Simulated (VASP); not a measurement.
# K2ScCuF6 (Fm-3m) in VASP: single point with PBEsol

Aim: the single point of K2ScCuF6 with PBEsol.

Program: VASP 6.6.1. These are calculated values, not measurements. Logs are shortened: lines on timing, memory, paths and dates and some standing lists are left out, and cuts for length are marked.

## Step 1: The cell of the first run

The structure is cubic, space group Fm-3m (No. 225). Conventional cell: a = 8.557 Å, b = 8.557 Å, c = 8.557 Å, α = 90.00°, β = 90.00°, γ = 90.00°. K (site symmetry -43m) has 12 F at 3.03 Å and 4 Sc at 3.71 Å and 4 Cu at 3.71 Å within 4.0 Å. Within 2.7 Å of Sc (site symmetry m-3m) lie 6 F at 2.03 Å. Within 3.0 Å of Cu (site symmetry m-3m) lie 6 F at 2.24 Å. Within 2.7 Å of F (site symmetry 4mm) lie 1 Sc at 2.03 Å and 1 Cu at 2.24 Å.

## Step 2: Single point, PBEsol

File INCAR:

```
SYSTEM = K2ScCuF6
ALGO     = Normal         ! electronic algorithm
EDIFF    = 1E-6           ! SCF threshold, eV
ENCUT    = 700            ! plane-wave cutoff, eV
GGA      = PS             ! functional
GGA_COMPAT= .FALSE.      
ISIF     = 2              ! what is computed and relaxed
ISMEAR   = 0              ! smearing method
LASPH    = .TRUE.         ! aspherical terms in the spheres
LCHARG   = .FALSE.        ! write CHGCAR
LREAL    = .FALSE.        ! projectors in reciprocal space
LWAVE    = .FALSE.        ! write WAVECAR
NBANDS   = 56             ! bands
NELM     = 120            ! most SCF steps
PREC     = Accurate       ! precision mode
SIGMA    = 0.01           ! smearing width, eV
```

File KPOINTS:

```
k-points
0
G
  4 4 4
  0 0 0
```

File POSCAR:

```
K2ScCuF6
1.0
    0.0000000000      4.2785180000      4.2785180000
    4.2785180000      0.0000000000      4.2785180000
    4.2785180000      4.2785180000      0.0000000000
K Sc Cu F
2 1 1 6
Direct
    0.7500000000      0.7500000000      0.7500000000
    0.2500000000      0.2500000000      0.2500000000
    0.0000000000      0.0000000000      0.0000000000
    0.5000000000      0.5000000000      0.5000000000
    0.7623190000      0.2376810000      0.2376810000
    0.2376810000      0.2376810000      0.7623190000
    0.2376810000      0.7623190000      0.7623190000
    0.2376810000      0.7623190000      0.2376810000
    0.7623190000      0.2376810000      0.7623190000
    0.7623190000      0.7623190000      0.2376810000
```

Potentials or basis: VASP PAW PBE potentials, release 64 (K_sv, Sc_sv, Cu_sv_GW, F).

Launch:

```
$ cat potpaw_PBE.64/K_sv/POTCAR potpaw_PBE.64/Sc_sv/POTCAR potpaw_PBE.64/Cu_sv_GW/POTCAR potpaw_PBE.64/F/POTCAR > POTCAR
$ mpirun -np 1 vasp_std > vasp.out
```

OUTCAR:

```text
SYSTEM = K2ScCuF6
   EDIFF = 1E-6
   ENCUT = 700
   GGA = PS
   ISIF = 2
   ISMEAR = 0
   LASPH = .TRUE.
   LREAL = .FALSE.
   NELM = 120
   PREC = Accurate

 ion  position               nearest neighbor table
   1  0.750  0.750  0.750-
   2  0.250  0.250  0.250-
   3  0.000  0.000  0.000-   5 2.03   6 2.03   7 2.03   8 2.03   9 2.03  10 2.03
   4  0.500  0.500  0.500-   5 2.24   6 2.24   7 2.24   8 2.24   9 2.24  10 2.24
   5  0.762  0.238  0.238-   3 2.03   4 2.24
   6  0.238  0.238  0.762-   3 2.03   4 2.24
   7  0.238  0.762  0.762-   3 2.03   4 2.24
   8  0.238  0.762  0.238-   3 2.03   4 2.24
   9  0.762  0.238  0.762-   3 2.03   4 2.24
  10  0.762  0.762  0.238-   3 2.03   4 2.24

  LATTYP: Found a face centered cubic cell.
 ALAT       =     8.5570360000

  Lattice vectors:

 A1 = (   0.0000000000,   4.2785180000,   4.2785180000)
 A2 = (   4.2785180000,   0.0000000000,   4.2785180000)
 A3 = (   4.2785180000,   4.2785180000,   0.0000000000)

Analysis of symmetry for initial positions (statically):
=====================================================================
 Subroutine PRICEL returns:
 Original cell was already a primitive cell.

 Routine SETGRP: Setting up the symmetry group for a
 face centered cubic supercell.

 Subroutine GETGRP returns: Found 48 space group operations
 (whereof 48 operations were pure point group operations)
 out of a pool of 48 trial point group operations.

The static configuration has the point symmetry O_h .

Analysis of symmetry for dynamics (positions and initial velocities):
=====================================================================
 Subroutine PRICEL returns:
 Original cell was already a primitive cell.

 Routine SETGRP: Setting up the symmetry group for a
 face centered cubic supercell.

 Subroutine GETGRP returns: Found 48 space group operations
 (whereof 48 operations were pure point group operations)
 out of a pool of 48 trial point group operations.

The dynamic configuration has the point symmetry O_h .

 Subroutine INISYM returns: Found 48 space group operations
 (whereof 48 operations are pure point group operations),
 and found     1 'primitive' translations

----------------------------------------------------------------------------------------

                                     Primitive cell

  volume of cell :     156.6427

  direct lattice vectors                    reciprocal lattice vectors
     0.000000000  4.278518000  4.278518000    -0.116862895  0.116862895  0.116862895
     4.278518000  0.000000000  4.278518000     0.116862895 -0.116862895  0.116862895
     4.278518000  4.278518000  0.000000000     0.116862895  0.116862895 -0.116862895

  length of vectors
     6.050738182  6.050738182  6.050738182     0.202412472  0.202412472  0.202412472

  position of ions in fractional coordinates (direct lattice)
     0.750000000  0.750000000  0.750000000
     0.250000000  0.250000000  0.250000000
     0.000000000  0.000000000  0.000000000
     0.500000000  0.500000000  0.500000000
     0.762319000  0.237681000  0.237681000
     0.237681000  0.237681000  0.762319000
     0.237681000  0.762319000  0.762319000
     0.237681000  0.762319000  0.237681000
     0.762319000  0.237681000  0.762319000
     0.762319000  0.762319000  0.237681000

  ion indices of the primitive-cell ions
   primitive index   ion index
                 1           1
                 2           2
                 3           3
                 4           4
                 5           5
                 6           6
                 7           7
                 8           8
                 9           9
                10          10

----------------------------------------------------------------------------------------

 KPOINTS: k-points

Automatic generation of k-mesh.
 Grid dimensions read from file:
 generate k-points for:    4    4    4

 Generating k-lattice:

  Cartesian coordinates                     Fractional coordinates (reciprocal lattice)
    -0.029215724  0.029215724  0.029215724     0.250000000  0.000000000  0.000000000
     0.029215724 -0.029215724  0.029215724     0.000000000  0.250000000  0.000000000
     0.029215724  0.029215724 -0.029215724     0.000000000  0.000000000  0.250000000

  Length of vectors
     0.050603118  0.050603118  0.050603118

  Shift w.r.t. Gamma in fractional coordinates (k-lattice)
     0.000000000  0.000000000  0.000000000

 Subroutine IBZKPT returns following result:
 ===========================================

 Found      8 irreducible k-points:

 Following reciprocal coordinates:
            Coordinates               Weight
  0.000000  0.000000  0.000000      1.000000
  0.250000  0.000000  0.000000      8.000000
  0.500000  0.000000  0.000000      4.000000
  0.250000  0.250000  0.000000      6.000000
  0.500000  0.250000  0.000000     24.000000
 -0.250000  0.250000  0.000000     12.000000
  0.500000  0.500000  0.000000      3.000000
 -0.250000  0.500000  0.250000      6.000000
   k-points           NKPTS =      8   k-points in BZ     NKDIM =      8   number of bands    NBANDS=     56
   number of dos      NEDOS =    301   number of ions     NIONS =     10
   total plane-waves  NPLWV = 157464
   dimension x,y,z NGX =    54 NGY =   54 NGZ =   54
   dimension x,y,z NGXF=   108 NGYF=  108 NGZF=  108
   ions per type =               2   1   1   6
   NGX,Y,Z   is equivalent  to a cutoff of  14.84, 14.84, 14.84 a.u.
   NGXF,Y,Z  is equivalent  to a cutoff of  29.67, 29.67, 29.67 a.u.
 SYSTEM =  K2ScCuF6
   PREC   = accura    normal or accurate (medium, high low for compatibility)
   ISTART =      0    job   : 0-new  1-cont  2-samecut
   ICHARG =      2    charge: 1-file 2-atom 10-const
   ISPIN  =      1    spin polarized calculation?
   LNONCOLLINEAR =      F non collinear calculations
   LSORBIT =      F    spin-orbit coupling
   LASPH  =      T    aspherical Exc in radial PAW
   ENCUT  =  700.0 eV  51.45 Ry    7.17 a.u.  13.05 13.05 13.05*2*pi/ulx,y,z
   NELM   =    120;   NELMIN=  2; NELMDL= -5     # of ELM steps
   EDIFF  = 0.1E-05   stopping-criterion for ELM
   LREAL  =      F    real-space projection
   EDIFFG = 0.1E-04   stopping-criterion for IOM
   NSW    =      0    number of steps for IOM
   IBRION =     -1    ionic relax: 0-MD 1-quasi-New 2-CG
   NFREE  =      0    steps in history (QN), initial steepest desc. (CG)
   ISIF   =      2    stress and relaxation
   ISYM   =      2    0-nonsym 1-usesym 2-fastsym
   POTIM  = 0.5000    time-step for ionic-motion
   TEBEG  =    0.0;   TEEND  =   0.0 temperature during run
   PSTRESS=    0.0 pullay stress
   NELECT =      90.0000    total number of electrons
   NUPDOWN=      -1.0000    fix difference up-down
   EMIN   =  10.00;   EMAX   =-10.00  energy-range for DOS
   EFERMI =   0.00;   METHOD = LEGACY
   ISMEAR =     0;   SIGMA  =   0.01  broadening in eV -4-tet -1-fermi 0-gaus
   EFERMI_NEDOS =   21; number of points for ismear=-14 and -15
   IALGO  =     38    algorithm
   IMIX   =      4    mixing-type and parameters
     AMIX     =   0.40;   BMIX     =  1.00
     AMIX_MAG =   1.60;   BMIX_MAG =  1.00
  volume/ion in A,a.u.               =      15.66       105.71
  Fermi-wavevector in a.u.,A,eV,Ry     =   1.360982  2.571883 25.201682  1.852271
  Thomas-Fermi vector in A             =   2.487597
   LORBIT       =      0    0 simple, 1 ext, 2 COOP (PROOUT), +10 PAW based schemes
   GGA     = PS    functional components
   LHFCALC =     F    Hartree Fock is set to
   AEXX    =    0.0000 exact exchange contribution
   IVDW    =     0    specifies the selected vdW correction
   LEPSILON=     F    determine dielectric tensor
   LRPA    =     F    only Hartree local field effects (RPA)
 non-spin polarized calculation
 Gauss-broadening in eV      SIGMA  =   0.01
  energy-cutoff  :      700.00
  volume of cell :      156.64
 maximum number of plane-waves:      6620
 NGX is ok and might be reduce to    54
   NGX = 27   NGY = 27   NGZ = 27

 number of electron      90.0000026 magnetization

 Free energy of the ion-electron system (eV)
  ---------------------------------------------------
  ext. energy  EPLUGINS =         0.00000000
  ---------------------------------------------------
  free energy    TOTEN  =       -53.64641585 eV

  energy without entropy =      -53.64641585  energy(sigma->0) =      -53.64641585

 E-fermi :   2.5206     XC(G=0):  -9.3420

 val. band max:        2.3772722239   @ k =   0.5000   0.0000   0.0000
 cond. band min:       3.5173425751   @ k =   0.0000   0.0000   0.0000
 fundamental gap:      1.1400703513
 Fermi energy:         2.5205673354

 k-point     1 :       0.0000    0.0000    0.0000
  band No.  band energies     occupation
      1    -107.4432      2.00000
      2     -65.0651      2.00000
      3     -65.0651      2.00000
      4     -65.0651      2.00000
      5     -48.0137      2.00000
      6     -28.3381      2.00000
[... 48 lines left out ...]
     55       7.5390      0.00000
     56       7.5395      0.00000

 k-point     2 :       0.2500    0.0000    0.0000
  band No.  band energies     occupation
      1    -107.4431      2.00000
      2     -65.0650      2.00000
      3     -65.0649      2.00000
      4     -65.0649      2.00000
      5     -48.0137      2.00000
      6     -28.3351      2.00000
[... 48 lines left out ...]
     55       7.9517      0.00000
     56       7.9525      0.00000

 k-point     3 :       0.5000    0.0000    0.0000
  band No.  band energies     occupation
      1    -107.4431      2.00000
      2     -65.0652      2.00000
      3     -65.0649      2.00000
      4     -65.0649      2.00000
      5     -48.0137      2.00000
      6     -28.3281      2.00000
[... 48 lines left out ...]
     55       8.3492      0.00000
     56       8.3896      0.00000

 k-point     4 :       0.2500    0.2500    0.0000
  band No.  band energies     occupation
      1    -107.4432      2.00000
      2     -65.0651      2.00000
      3     -65.0651      2.00000
      4     -65.0651      2.00000
      5     -48.0137      2.00000
      6     -28.3348      2.00000
[... 48 lines left out ...]
     55       7.8896      0.00000
     56       7.8897      0.00000

 k-point     5 :       0.5000    0.2500    0.0000
  band No.  band energies     occupation
      1    -107.4432      2.00000
      2     -65.0651      2.00000
      3     -65.0651      2.00000
      4     -65.0650      2.00000
      5     -48.0137      2.00000
      6     -28.3301      2.00000
[... 48 lines left out ...]
     55       8.2077      0.00000
     56       8.4189      0.00000

 k-point     6 :      -0.2500    0.2500    0.0000
  band No.  band energies     occupation
      1    -107.4431      2.00000
      2     -65.0651      2.00000
      3     -65.0651      2.00000
      4     -65.0649      2.00000
      5     -48.0137      2.00000
      6     -28.3310      2.00000
[... 48 lines left out ...]
     55       8.1808      0.00000
     56       8.5218      0.00000

 k-point     7 :       0.5000    0.5000    0.0000
  band No.  band energies     occupation
      1    -107.4429      2.00000
      2     -65.0649      2.00000
      3     -65.0647      2.00000
      4     -65.0647      2.00000
      5     -48.0137      2.00000
      6     -28.3315      2.00000
[... 48 lines left out ...]
     55       8.2282      0.00000
     56       8.4736      0.00000

 k-point     8 :      -0.2500    0.5000    0.2500
  band No.  band energies     occupation
      1    -107.4433      2.00000
      2     -65.0652      2.00000
      3     -65.0652      2.00000
      4     -65.0651      2.00000
      5     -48.0137      2.00000
      6     -28.3273      2.00000
[... 48 lines left out ...]
     55       8.4930      0.00000
     56       8.4931      0.00000

------------------------ aborting loop because EDIFF is reached ----------------------------------------

  FORCE on cell =-STRESS in cart. coord.  units (eV):
  Direction    XX          YY          ZZ          XY          YZ          ZX
  --------------------------------------------------------------------------------------
  -------------------------------------------------------------------------------------
  Total       -3.6549837     -3.6549837     -3.6549837      0.0000000      0.0000000      0.0000000
  in kB      -37.3840150    -37.3840150    -37.3840150      0.0000000      0.0000000      0.0000000
  external PRESSURE =     -37.3840150 kB  Pullay stress =       0.0000000 kB

 VOLUME and BASIS-vectors are now :
 -----------------------------------------------------------------------------
  energy-cutoff  :      700.00
  volume of cell :      156.64
      direct lattice vectors                 reciprocal lattice vectors
     0.000000000  4.278518000  4.278518000    -0.116862895  0.116862895  0.116862895
     4.278518000  0.000000000  4.278518000     0.116862895 -0.116862895  0.116862895
     4.278518000  4.278518000  0.000000000     0.116862895  0.116862895 -0.116862895

 POSITION                                       TOTAL-FORCE (eV/Angst)
 -----------------------------------------------------------------------------------
      6.41778      6.41778      6.41778         0.000000      0.000000      0.000000
      2.13926      2.13926      2.13926        -0.000000      0.000000      0.000000
      0.00000      0.00000      0.00000         0.000000      0.000000      0.000000
      4.27852      4.27852      4.27852         0.000000      0.000000      0.000000
      2.03384      4.27852      4.27852        -0.072266      0.000000      0.000000
      4.27852      4.27852      2.03384         0.000000      0.000000     -0.072266
      6.52319      4.27852      4.27852         0.072266      0.000000      0.000000
      4.27852      2.03384      4.27852         0.000000     -0.072266      0.000000
      4.27852      6.52319      4.27852         0.000000      0.072266      0.000000
      4.27852      4.27852      6.52319         0.000000      0.000000      0.072266
 -----------------------------------------------------------------------------------
    total drift:                                0.000000      0.000000      0.000000

  FREE ENERGIE OF THE ION-ELECTRON SYSTEM (eV)
  ---------------------------------------------------
  free  energy   TOTEN  =       -53.6464158484 eV

  energy  without entropy=      -53.6464158484  energy(sigma->0) =      -53.64641585
```

Wall time 6.5 min (1 thread of AMD EPYC, shared host); peak memory 0.41 GiB.

Results:

```
Free energy            : -53.6464 eV
Pressure               : -3.7 GPa
Largest force          : 0.072 eV/Å
Band gap on the k mesh : 1.14 eV (least direct gap 1.29 eV)
```

Forces on the atoms (eV/Å):
```
K    0.000  0.000  0.000
K    0.000  0.000  0.000
Sc   0.000  0.000  0.000
Cu   0.000  0.000  0.000
F   -0.072  0.000  0.000
F    0.000  0.000 -0.072
F    0.072  0.000  0.000
F    0.000 -0.072  0.000
F    0.000  0.072  0.000
F    0.000  0.000  0.072
```

Caveat: the cell stands under tension; the PAW data sets were made with another functional, which shifts forces and pressure a little.
